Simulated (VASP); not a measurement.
# PrSi2Ni2 (I4/mmm) in VASP: single point with PBEsol

Aim: the single point of PrSi2Ni2 with PBEsol.

All numbers are computed with VASP 6.6.1; they aren't measurements. Logs are shortened: lines on timing, memory, paths and dates and some standing lists are left out, and cuts for length are marked.

**1. The cell of the first run**

It takes space group I4/mmm (No. 139, tetragonal). Conventional cell: a = 4.085 Å, b = 4.085 Å, c = 9.718 Å, α = 90.00°, β = 90.00°, γ = 90.00°. Within 4.1 Å of Pr (site symmetry 4/mmm) lie 10 Si at 3.15 to 3.61 Å and 8 Ni at 3.17 Å and 4 Pr at 4.08 Å. Within 3.2 Å of Ni (site symmetry -4m2) lie 4 Si at 2.36 Å and 4 Ni at 2.89 Å and 4 Pr at 3.17 Å. Si (site symmetry 4mm) has 4 Ni at 2.36 Å and 1 Si at 2.51 Å and 4 Pr at 3.15 Å within 3.2 Å.

**2. Single point, PBEsol, collinear spin, ferrimagnetic start**

File INCAR:

```
PREC = Accurate
ENCUT = 600
EDIFF = 1E-6
ISMEAR = -1
SIGMA = 0.1
LREAL = F
LASPH = T
NELM = 200
ALGO = Normal
ISIF = 2
LWAVE = F
LCHARG = F
ISPIN = 2
MAGMOM = -2 2 2 0 0
LORBIT = 11
LMAXMIX = 6
GGA = PS
NBANDS = 32
ISYM = 0
GGA_COMPAT = F
```

File KPOINTS:

```
Automatic mesh
0
Gamma
  6 6 6
```

File POSCAR:

```
PrSi2Ni2
1.0
   -2.0422572100      2.0422572100      4.8588850000
    2.0422572100     -2.0422572100      4.8588850000
    2.0422572100      2.0422572100     -4.8588850000
Pr Ni Si
1 2 2
Direct
    0.0000000000      0.0000000000      0.0000000000
    0.7500000000      0.2500000000      0.5000000000
    0.2500000000      0.7500000000      0.5000000000
    0.3710000000      0.3710000000      0.0000000000
    0.6290000000      0.6290000000      0.0000000000
```

Potentials or basis: VASP PAW PBE potentials, release 64 (Pr, Ni, Si).

Run with:

```console
> cat potpaw_PBE.64/Pr/POTCAR potpaw_PBE.64/Ni/POTCAR potpaw_PBE.64/Si/POTCAR > POTCAR
> mpirun -np 1 vasp_std > vasp.out
```

OUTCAR:

```text
PREC = Accurate
   ENCUT = 600
   EDIFF = 1E-6
   ISMEAR = -1
   LREAL = F
   LASPH = T
   NELM = 200
   ISIF = 2
   ISPIN = 2
   LORBIT = 11
   GGA = PS
   ISYM = 0

 ion  position               nearest neighbor table
   1  0.000  0.000  0.000-   5 3.15   5 3.15   5 3.15   4 3.15   5 3.15   4 3.15   4 3.15   4 3.15
                             2 3.17   3 3.17   2 3.17   3 3.17   2 3.17   2 3.17   3 3.17   3 3.17
   2  0.750  0.250  0.500-   4 2.36   5 2.36   4 2.36   5 2.36   3 2.89   3 2.89   3 2.89   3 2.89
                             1 3.17   1 3.17   1 3.17   1 3.17
   3  0.250  0.750  0.500-   4 2.36   5 2.36   4 2.36   5 2.36   2 2.89   2 2.89   2 2.89   2 2.89
                             1 3.17   1 3.17   1 3.17   1 3.17
   4  0.371  0.371  0.000-   2 2.36   3 2.36   3 2.36   2 2.36   5 2.51   1 3.15   1 3.15   1 3.15
                             1 3.15
   5  0.629  0.629  0.000-   3 2.36   2 2.36   2 2.36   3 2.36   4 2.51   1 3.15   1 3.15   1 3.15
                             1 3.15

IMPORTANT INFORMATION: All symmetrisations will be switched off!
NOSYMM: (Re-)initialisation of all symmetry stuff for point group C_1.

----------------------------------------------------------------------------------------

                                     Primitive cell

  volume of cell :      81.0620

  direct lattice vectors                    reciprocal lattice vectors
    -2.042257210  2.042257210  4.858885000     0.000000000  0.244827144  0.102904267
     2.042257210 -2.042257210  4.858885000     0.244827144  0.000000000  0.102904267
     2.042257210  2.042257210 -4.858885000     0.244827144  0.244827144  0.000000000

  length of vectors
     5.652467821  5.652467821  5.652467821     0.265574130  0.265574130  0.346237867

  position of ions in fractional coordinates (direct lattice)
     0.000000000  0.000000000  0.000000000
     0.750000000  0.250000000  0.500000000
     0.250000000  0.750000000  0.500000000
     0.371000000  0.371000000  0.000000000
     0.629000000  0.629000000  0.000000000

  ion indices of the primitive-cell ions
   primitive index   ion index
                 1           1
                 2           2
                 3           3
                 4           4
                 5           5

----------------------------------------------------------------------------------------

 KPOINTS: Automatic mesh

Automatic generation of k-mesh.
 Grid dimensions read from file:
 generate k-points for:    6    6    6

 Generating k-lattice:

  Cartesian coordinates                     Fractional coordinates (reciprocal lattice)
     0.000000000  0.040804524  0.017150711     0.166666667  0.000000000  0.000000000
     0.040804524  0.000000000  0.017150711     0.000000000  0.166666667  0.000000000
     0.040804524  0.040804524  0.000000000     0.000000000  0.000000000  0.166666667

  Length of vectors
     0.044262355  0.044262355  0.057706311

  Shift w.r.t. Gamma in fractional coordinates (k-lattice)
     0.000000000  0.000000000  0.000000000

 Subroutine IBZKPT returns following result:
 ===========================================

 Found    112 irreducible k-points:

 Following reciprocal coordinates:
            Coordinates               Weight
  0.000000  0.000000  0.000000      1.000000
  0.166667  0.000000  0.000000      2.000000
  0.000000  0.166667  0.000000      2.000000
  0.000000  0.166667 -0.166667      2.000000
  0.166667  0.000000 -0.166667      2.000000
  0.333333  0.000000 -0.000000      2.000000
[... 16 lines left out ...]
  0.000000  0.500000  0.333333      2.000000
 -0.166667 -0.333333  0.000000      2.000000
 [... further k-points ...]
   k-points           NKPTS =    112   k-points in BZ     NKDIM =    112   number of bands    NBANDS=     32
   number of dos      NEDOS =    301   number of ions     NIONS =      5
   total plane-waves  NPLWV = 110592
   dimension x,y,z NGX =    48 NGY =   48 NGZ =   48
   dimension x,y,z NGXF=    96 NGYF=   96 NGZF=   96
   ions per type =               1   2   2
   NGX,Y,Z   is equivalent  to a cutoff of  14.12, 14.12, 14.12 a.u.
   NGXF,Y,Z  is equivalent  to a cutoff of  28.23, 28.23, 28.23 a.u.
 SYSTEM =  unknown system
   PREC   = accura    normal or accurate (medium, high low for compatibility)
   ISTART =      0    job   : 0-new  1-cont  2-samecut
   ICHARG =      2    charge: 1-file 2-atom 10-const
   ISPIN  =      2    spin polarized calculation?
   LNONCOLLINEAR =      F non collinear calculations
   LSORBIT =      F    spin-orbit coupling
   LASPH  =      T    aspherical Exc in radial PAW
   ENCUT  =  600.0 eV  44.10 Ry    6.64 a.u.  11.29 11.29 11.29*2*pi/ulx,y,z
   NELM   =    200;   NELMIN=  2; NELMDL= -5     # of ELM steps
   EDIFF  = 0.1E-05   stopping-criterion for ELM
   LREAL  =      F    real-space projection
   EDIFFG = 0.1E-04   stopping-criterion for IOM
   NSW    =      0    number of steps for IOM
   IBRION =     -1    ionic relax: 0-MD 1-quasi-New 2-CG
   NFREE  =      0    steps in history (QN), initial steepest desc. (CG)
   ISIF   =      2    stress and relaxation
   ISYM   =      0    0-nonsym 1-usesym 2-fastsym
   POTIM  = 0.5000    time-step for ionic-motion
   TEBEG  =    0.0;   TEEND  =   0.0 temperature during run
   PSTRESS=    0.0 pullay stress
   NELECT =      41.0000    total number of electrons
   NUPDOWN=      -1.0000    fix difference up-down
   EMIN   =  10.00;   EMAX   =-10.00  energy-range for DOS
   EFERMI =   0.00;   METHOD = LEGACY
   ISMEAR =    -1;   SIGMA  =   0.10  broadening in eV -4-tet -1-fermi 0-gaus
   EFERMI_NEDOS =   21; number of points for ismear=-14 and -15
   IALGO  =     38    algorithm
   IMIX   =      4    mixing-type and parameters
     AMIX     =   0.40;   BMIX     =  1.00
     AMIX_MAG =   1.60;   BMIX_MAG =  1.00
  volume/ion in A,a.u.               =      16.21       109.41
  Fermi-wavevector in a.u.,A,eV,Ry     =   1.304358  2.464880 23.148285  1.701351
  Thomas-Fermi vector in A             =   2.435299
   LORBIT       =     11    0 simple, 1 ext, 2 COOP (PROOUT), +10 PAW based schemes
   GGA     = PS    functional components
   LHFCALC =     F    Hartree Fock is set to
   AEXX    =    0.0000 exact exchange contribution
   IVDW    =     0    specifies the selected vdW correction
   LEPSILON=     F    determine dielectric tensor
   LRPA    =     F    only Hartree local field effects (RPA)
 spin polarized calculation
  energy-cutoff  :      600.00
  volume of cell :       81.06
 maximum number of plane-waves:      2728
 NGX is ok and might be reduce to    48
   NGX = 23   NGY = 23   NGZ = 23

 number of electron      41.0000003 magnetization       0.3631976

 number of electron      41.0000002 magnetization      -2.0505211

 Free energy of the ion-electron system (eV)
  ---------------------------------------------------
  ext. energy  EPLUGINS =         0.00000000
  ---------------------------------------------------
  free energy    TOTEN  =       -33.99184765 eV

  energy without entropy =      -33.67582146  energy(sigma->0) =      -33.83383455

 E-fermi :   8.1412     XC(G=0): -11.6121

 val. band max:        8.1405169390   @ k =  -0.3333   0.3333   0.1667
 cond. band min:       8.1415526970   @ k =  -0.1667   0.1667   0.5000
 fundamental gap:      0.0010357580
 Fermi energy:         8.1412471465

 spin component 1

 k-point     1 :       0.0000    0.0000    0.0000
  band No.  band energies     occupation
      1     -26.5768      1.00000
      2      -8.8497      1.00000
      3      -8.6887      1.00000
      4      -8.6885      1.00000
      5      -2.1743      1.00000
      6       1.8581      1.00000
[... 24 lines left out ...]
     31      11.8889      0.00000
     32      12.8418      0.00000

 k-point     2 :       0.1667    0.0000    0.0000
  band No.  band energies     occupation
      1     -26.5722      1.00000
      2      -8.8465      1.00000
      3      -8.7980      1.00000
      4      -8.6775      1.00000
      5      -1.8360      1.00000
      6       1.5534      1.00000
[... 24 lines left out ...]
     31      12.8832      0.00000
     32      12.9910      0.00000

 k-point     3 :       0.0000    0.1667    0.0000
  band No.  band energies     occupation
      1     -26.5722      1.00000
      2      -8.8466      1.00000
      3      -8.7981      1.00000
      4      -8.6773      1.00000
      5      -1.8360      1.00000
      6       1.5534      1.00000
[... 24 lines left out ...]
     31      12.8831      0.00000
     32      12.9910      0.00000

 k-point     4 :       0.0000    0.1667   -0.1667
  band No.  band energies     occupation
      1     -26.5722      1.00000
      2      -8.8466      1.00000
      3      -8.7980      1.00000
      4      -8.6775      1.00000
      5      -1.8360      1.00000
      6       1.5534      1.00000
[... 654 lines left out ...]
     31      12.0364      0.00000
     32      12.7829      0.00000

 k-point    23 :       0.0000    0.5000    0.3333
  band No.  band energies     occupation
      1     -26.5585      1.00000
      2      -8.9831      1.00000
      3      -8.8316      1.00000
      4      -8.7477      1.00000
      5      -0.7161      1.00000
      6       0.7865      1.00000
[... 24 lines left out ...]
     31      12.0363      0.00000
     32      12.7829      0.00000

 k-point    24 :      -0.1667   -0.3333    0.0000
  band No.  band energies     occupation
      1     -26.5585      1.00000
      2      -8.9832      1.00000
      3      -8.8316      1.00000
      4      -8.7475      1.00000
      5      -0.7161      1.00000
      6       0.7865      1.00000
[... 24 lines left out ...]
     31      12.0364      0.00000
     32      12.7829      0.00000

 [... further k-points ...]

 spin component 2

 k-point     1 :       0.0000    0.0000    0.0000
  band No.  band energies     occupation
      1     -27.4876      1.00000
      2      -9.5145      1.00000
      3      -9.3723      1.00000
      4      -9.3723      1.00000
      5      -2.2080      1.00000
      6       1.8551      1.00000
[... 24 lines left out ...]
     31      11.6104      0.00000
     32      12.7704      0.00000

 k-point     2 :       0.1667    0.0000    0.0000
  band No.  band energies     occupation
      1     -27.4834      1.00000
      2      -9.5111      1.00000
      3      -9.4701      1.00000
      4      -9.3622      1.00000
      5      -1.8771      1.00000
      6       1.5434      1.00000
[... 24 lines left out ...]
     31      12.6975      0.00000
     32      12.7037      0.00000

 k-point     3 :       0.0000    0.1667    0.0000
  band No.  band energies     occupation
      1     -27.4834      1.00000
      2      -9.5111      1.00000
      3      -9.4702      1.00000
      4      -9.3621      1.00000
      5      -1.8771      1.00000
      6       1.5434      1.00000
[... 24 lines left out ...]
     31      12.6975      0.00000
     32      12.7037      0.00000

 k-point     4 :       0.0000    0.1667   -0.1667
  band No.  band energies     occupation
      1     -27.4834      1.00000
      2      -9.5111      1.00000
      3      -9.4701      1.00000
      4      -9.3622      1.00000
      5      -1.8771      1.00000
      6       1.5434      1.00000
[... 654 lines left out ...]
     31      11.8065      0.00000
     32      12.5357      0.00000

 k-point    23 :       0.0000    0.5000    0.3333
  band No.  band energies     occupation
      1     -27.4710      1.00000
      2      -9.6376      1.00000
      3      -9.4970      1.00000
      4      -9.4263      1.00000
      5      -0.7646      1.00000
      6       0.7685      1.00000
[... 24 lines left out ...]
     31      11.8065      0.00000
     32      12.5357      0.00000

 k-point    24 :      -0.1667   -0.3333    0.0000
  band No.  band energies     occupation
      1     -27.4710      1.00000
      2      -9.6376      1.00000
      3      -9.4970      1.00000
      4      -9.4262      1.00000
      5      -0.7646      1.00000
      6       0.7685      1.00000
[... 24 lines left out ...]
     31      11.8065      0.00000
     32      12.5357      0.00000

 [... further k-points ...]

------------------------ aborting loop because EDIFF is reached ----------------------------------------

  FORCE on cell =-STRESS in cart. coord.  units (eV):
  Direction    XX          YY          ZZ          XY          YZ          ZX
  --------------------------------------------------------------------------------------
  -------------------------------------------------------------------------------------
  Total       -4.2956076     -4.2952348     -4.6186855     -0.0001423     -0.0000543      0.0000095
  in kB      -84.9019561    -84.8945884    -91.2875365     -0.0028116     -0.0010735      0.0001887
  external PRESSURE =     -87.0280270 kB  Pullay stress =       0.0000000 kB

 VOLUME and BASIS-vectors are now :
 -----------------------------------------------------------------------------
  energy-cutoff  :      600.00
  volume of cell :       81.06
      direct lattice vectors                 reciprocal lattice vectors
    -2.042257210  2.042257210  4.858885000     0.000000000  0.244827144  0.102904267
     2.042257210 -2.042257210  4.858885000     0.244827144  0.000000000  0.102904267
     2.042257210  2.042257210 -4.858885000     0.244827144  0.244827144  0.000000000

 POSITION                                       TOTAL-FORCE (eV/Angst)
 -----------------------------------------------------------------------------------
      0.00000      0.00000      0.00000         0.000004     -0.000006      0.000003
      0.00000      2.04226      2.42944        -0.000003      0.000001      0.000001
      2.04226      0.00000      2.42944         0.000001      0.000002     -0.000003
      0.00000      0.00000      3.60529        -0.000011      0.000010     -0.227584
      0.00000      0.00000      6.11248         0.000009     -0.000008      0.227584
 -----------------------------------------------------------------------------------
    total drift:                                0.000006     -0.000005      0.000001

  FREE ENERGIE OF THE ION-ELECTRON SYSTEM (eV)
  ---------------------------------------------------
  free  energy   TOTEN  =       -33.9918476485 eV

  energy  without entropy=      -33.6758214570  energy(sigma->0) =      -33.83383455

 total charge

# of ion       s       p       d       f       tot
--------------------------------------------------
    1        1.948   5.343   0.560   2.028   9.880
    2        0.478   0.508   8.387   0.000   9.373
    3        0.478   0.508   8.387   0.000   9.373
    4        0.753   0.882   0.000   0.000   1.634
    5        0.753   0.882   0.000   0.000   1.634
--------------------------------------------------
tot          4.410   8.123  17.334   2.028  31.895

 magnetization (x)

# of ion       s       p       d       f       tot
--------------------------------------------------
    1        0.013   0.032  -0.034  -1.856  -1.844
    2        0.001  -0.003   0.008   0.000   0.006
    3        0.001  -0.003   0.008   0.000   0.006
    4        0.003   0.003   0.000   0.000   0.006
    5        0.003   0.003   0.000   0.000   0.006
--------------------------------------------------
tot          0.022   0.033  -0.018  -1.856  -1.819
```

Run time: 88 min. Hardware: 1 thread of Intel Xeon 8259CL, shared host; peak memory 0.86 GiB.

Results:

| Quantity | Value |
| --- | --- |
| Free energy | -33.9918 eV |
| Pressure | -8.7 GPa |
| Largest force | 0.228 eV/Å |
| Net moment | -2.05 μB per cell |
| Site moments | Pr -1.84; Ni +0.01; Si +0.01 μB |
| Valence electrons inside the program's atomic spheres | Pr 9.88; Ni 9.37; Si 1.63 |

Forces on the atoms (eV/Å):
```
Pr   0.000  0.000  0.000
Ni   0.000  0.000  0.000
Ni   0.000  0.000  0.000
Si   0.000  0.000 -0.228
Si   0.000  0.000  0.228
```

Caveat: the magnetic or orbital state may not be the lowest; the cell stands under tension; the PAW data sets were made with another functional, which shifts forces and pressure a little; spin-orbit coupling is left out, which moves the levels of the heavy elements; semilocal functionals describe open f shells poorly, which spoils levels, moments and volumes.
